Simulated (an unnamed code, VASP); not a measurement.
# Cross-check of AlP between VASP and the unnamed code

One calculation is typed for both programs; each brings its own data sets and cutoff. How far apart do they land? The cell comes out of the VASP series on this material, whose earlier steps may have relaxed, scaled or displaced it; both programs get it as it stands.

Main program and level: unnamed code; plane waves, with VASP 6.6.1 beside it; relaxation of cell and atoms at HSE06.

**1. Set-up**

It takes space group F-43m (No. 216, cubic). Conventional cell: a = 5.473 Å, b = 5.473 Å, c = 5.473 Å, α = 90.00°, β = 90.00°, γ = 90.00°. Nearest to P lie 4 Al at 2.37 Å. Nearest to Al lie 4 P at 2.37 Å. Farther neighbours are not listed.

Structure file:

```
P Al
1.0
     0.00000    2.73633    2.73633
     2.73633    0.00000    2.73633
     2.73633    2.73633    0.00000
P Al
1 1
Direct
  0.25000 0.25000 0.25000
  0.00000 0.00000 0.00000
```

**2. VASP: relaxation of cell and atoms, HSE06**

The relaxed volume is the usual yardstick between codes: its relative difference is about their pressure difference at one cell divided by the bulk modulus.

Lines of VASP's logs that name or quote its potential files are left out.

The input, INCAR:

```
SYSTEM = AlP
PREC = Accurate
ENCUT = 450
EDIFF = 1E-06
NELM = 100
ISMEAR = 0
SIGMA = 0.03
LREAL = .FALSE.
ALGO = Normal
LHFCALC = .TRUE.
AEXX = 0.25
GGA = PE
HFSCREEN = 0.2
LASPH = .TRUE.
NBANDS = 10
PRECFOCK = Fast
LORBIT = 11
LWAVE = .FALSE.
LCHARG = .FALSE.
KPAR = 8
IBRION = 2
NSW = 50
ISIF = 3
EDIFFG = -0.006
```

The input, POSCAR:

```
AlP
1.0
    0.0000000000      2.7363271380      2.7363271380
    2.7363271380      0.0000000000      2.7363271380
    2.7363271380      2.7363271380      0.0000000000
P Al
1 1
Direct
    0.2500000000      0.2500000000      0.2500000000
    0.0000000000      0.0000000000      0.0000000000
```

The input, KPOINTS:

```
Automatic mesh
0
Gamma
5 5 5
0 0 0
```

PAW data sets: P and Al (PBE family, release 64).

Launch:

```sh
$ mpirun -np 8 vasp_std
```

Numbers of over 12 decimals in the logs are rounded to 6 here.

Output:

```text
[banner, memory and clock lines left out]
running    8 mpi-ranks, on    1 nodes
 distrk:  each k-point on    1 cores,    8 groups
 distr:  one band on    1 cores,    1 groups

 POSCAR found type information on POSCAR P Al
 POSCAR found :  2 types and       2 ions
|                                                                             |
|           W    W    AA    RRRRR   N    N  II  N    N   GGGG   !!!           |
|           W    W   A  A   R    R  NN   N  II  NN   N  G    G  !!!           |
|           W    W  A    A  R    R  N N  N  II  N N  N  G       !!!           |
|           W WW W  AAAAAA  RRRRR   N  N N  II  N  N N  G  GGG   !            |
|           WW  WW  A    A  R   R   N   NN  II  N   NN  G    G                |
|           W    W  A    A  R    R  N    N  II  N    N   GGGG   !!!           |
|                                                                             |
|     For optimal performance we recommend to set                             |
|       NCORE = 2 up to number-of-cores-per-socket                            |
|     NCORE specifies how many cores store one orbital (NPAR=cpu/NCORE).      |
|     This setting can greatly improve the performance of VASP for DFT.       |
|     The default, NCORE=1 might be grossly inefficient on modern             |
|     multi-core architectures or massively parallel machines. Do your        |
|     Unfortunately you need to use the default for GW and RPA                |
|     calculations (for HF NCORE is supported but not extensively tested      |
|     yet).                                                                   |
|                                                                             |

 LDA part: xc-table for (Slater+PW92), standard interpolation
 found WAVECAR, reading the header
 POSCAR, INCAR and KPOINTS ok, starting setup
 FFT: planning ... GRIDC
 FFT: planning ... GRID_SOFT
 FFT: planning ... GRID
 reading WAVECAR
 the WAVECAR file was read successfully
 initial charge from wavefunction
 entering main loop
       N       E                     dE             d eps       ncg     rms          rms(c)
DAV:   1    -0.120105911290E+02   -0.12011E+02   -0.61287E-01   256   0.406E+00    0.887E+00
DAV:   2    -0.120142031448E+02   -0.36120E-02   -0.10837E-02   230   0.673E-01    0.570E+00
DAV:   3    -0.120132917795E+02    0.91137E-03   -0.77758E-04   228   0.156E-01    0.342E+00
DAV:   4    -0.120130143809E+02    0.27740E-03   -0.23929E-04   226   0.764E-02    0.203E+00
DAV:   5    -0.120129280881E+02    0.86293E-04   -0.44480E-05   236   0.368E-02    0.118E+00
DAV:   6    -0.120129003488E+02    0.27739E-04   -0.11506E-05   222   0.209E-02    0.683E-01
DAV:   7    -0.120128919241E+02    0.84248E-05   -0.46127E-06   212   0.133E-02    0.391E-01
DAV:   8    -0.120128898940E+02    0.20301E-05   -0.17130E-06   188   0.828E-03    0.223E-01
DAV:   9    -0.120128896501E+02    0.24388E-06   -0.57086E-07   118   0.502E-03
   1 F= -.12012890E+02 E0= -.12012890E+02  d E =-.120129E+02
 curvature:   0.00 expect dE= 0.000E+00 dE for cont linesearch  0.000E+00
 trial: gam= 0.00000 g(F)=  0.410E-45 g(S)=  0.177E-08 ort = 0.000E+00 (trialstep = 0.100E+01)
 search vector abs. value=  0.187E-08
 reached required accuracy - stopping structural energy minimisation
```

OUTCAR, selected parts (step 2):

```text
ion  position               nearest neighbor table
   1  0.250  0.250  0.250-   2 2.37   2 2.37   2 2.37   2 2.37
   2  0.000  0.000  0.000-   1 2.37   1 2.37   1 2.37   1 2.37

  LATTYP: Found a face centered cubic cell.
 ALAT       =     5.4726542760

 Subroutine GETGRP returns: Found 24 space group operations
 (whereof 24 operations were pure point group operations)

The static configuration has the point symmetry T_d .

 Found     10 irreducible k-points:

   k-points           NKPTS =     10   k-points in BZ     NKDIM =    125   number of bands    NBANDS=     10

   dimension x,y,z NGX =    28 NGY =   28 NGZ =   28
   dimension x,y,z NGXF=    56 NGYF=   56 NGZF=   56

   ENCUT  =  450.0 eV  33.07 Ry    5.75 a.u.   6.69  6.69  6.69*2*pi/ulx,y,z

   NELECT =       8.0000    total number of electrons

 k-points in reciprocal lattice and weights: Automatic mesh
   0.00000000  0.00000000  0.00000000       0.008
   0.20000000  0.00000000  0.00000000       0.064
   0.40000000  0.00000000  0.00000000       0.064
   0.20000000  0.20000000  0.00000000       0.048
   0.40000000  0.20000000  0.00000000       0.192
  -0.40000000  0.20000000  0.00000000       0.192
  -0.20000000  0.20000000  0.00000000       0.096
   0.40000000  0.40000000  0.00000000       0.048
  -0.40000000  0.40000000  0.00000000       0.096
  -0.40000000  0.40000000  0.20000000       0.192

  exchange ACFDT corr.  =         0.00000000  see jH, gK, PRB 81, 115126

 average (electrostatic) potential at core
       1 -79.0833       2 -71.1909

 E-fermi :   4.1613

 k-point     1 :       0.0000    0.0000    0.0000
  band No.  band energies     occupation
      1      -8.6996      2.00000
      2       4.0339      2.00000
      3       4.0339      2.00000
      4       4.0339      2.00000
      5       8.2225      0.00000
      6       9.5353      0.00000
      7       9.5353      0.00000
      8       9.5353      0.00000
      9      14.0648      0.00000
    ...

 k-point     2 :       0.2000    0.0000    0.0000
  band No.  band energies     occupation
      1      -8.2253      2.00000
      2       1.4464      2.00000
      3       3.6849      2.00000
      4       3.6849      2.00000
      5       8.4276      0.00000
      6      10.1038      0.00000
      7      10.1038      0.00000
      8      11.2202      0.00000
      9      13.3252      0.00000
    ...

 k-point     3 :       0.4000    0.0000    0.0000
  band No.  band energies     occupation
      1      -7.1283      2.00000
      2      -1.5164      2.00000
      3       3.2561      2.00000
      4       3.2561      2.00000
      5       7.7736      0.00000
      6       9.9063      0.00000
      7       9.9063      0.00000
      8      13.3182      0.00000
      9      15.4032      0.00000
    ...

  Total        0.0001563      0.0001563      0.0001563      0.0000000      0.0000000      0.0000000
  in kB        0.0061130      0.0061130      0.0061130      0.0000000      0.0000000      0.0000000
  external PRESSURE =       0.0061130 kB  Pullay stress =       0.0000000 kB

  energy-cutoff  :      450.00
  volume of cell :       40.98
      direct lattice vectors                 reciprocal lattice vectors
     0.000000000  2.736327138  2.736327138    -0.182726690  0.182726690  0.182726690
     2.736327138  0.000000000  2.736327138     0.182726690 -0.182726690  0.182726690
     2.736327138  2.736327138  0.000000000     0.182726690  0.182726690 -0.182726690

 POSITION                                       TOTAL-FORCE (eV/Angst)
 -----------------------------------------------------------------------------------
      1.36816      1.36816      1.36816         0.000000      0.000000      0.000000
      0.00000      0.00000      0.00000        -0.000000     -0.000000     -0.000000
 -----------------------------------------------------------------------------------
    total drift:                               -0.000001     -0.000001     -0.000001

  FREE ENERGIE OF THE ION-ELECTRON SYSTEM (eV)
  ---------------------------------------------------
  free  energy   TOTEN  =       -12.0128896501 eV

  energy  without entropy=      -12.0128896501  energy(sigma->0) =      -12.01288965

 reached required accuracy - stopping structural energy minimisation

 total charge
# of ion       s       p       d       tot
------------------------------------------
    1        1.003   1.614   0.000   2.617
    2        0.448   0.399   0.000   0.847
--------------------------------------------------
tot          1.452   2.013   0.000   3.464

[... 3 further parts left out ...]
```

(Continued in part 2 of 2.)

[Lines on the potential files, build, host, timing and source positions are cut from VASP's logs without a mark.]

[Logs are printed without paths, hosts, clocks, repeated set-up lines and the standing remarks that a program may print on its own settings, such as how far it seeks lower states.]

[Hosts, paths, dates, database ids (printed as entryN), source tags and the programs' standing remarks are cut or masked in the printed files.]
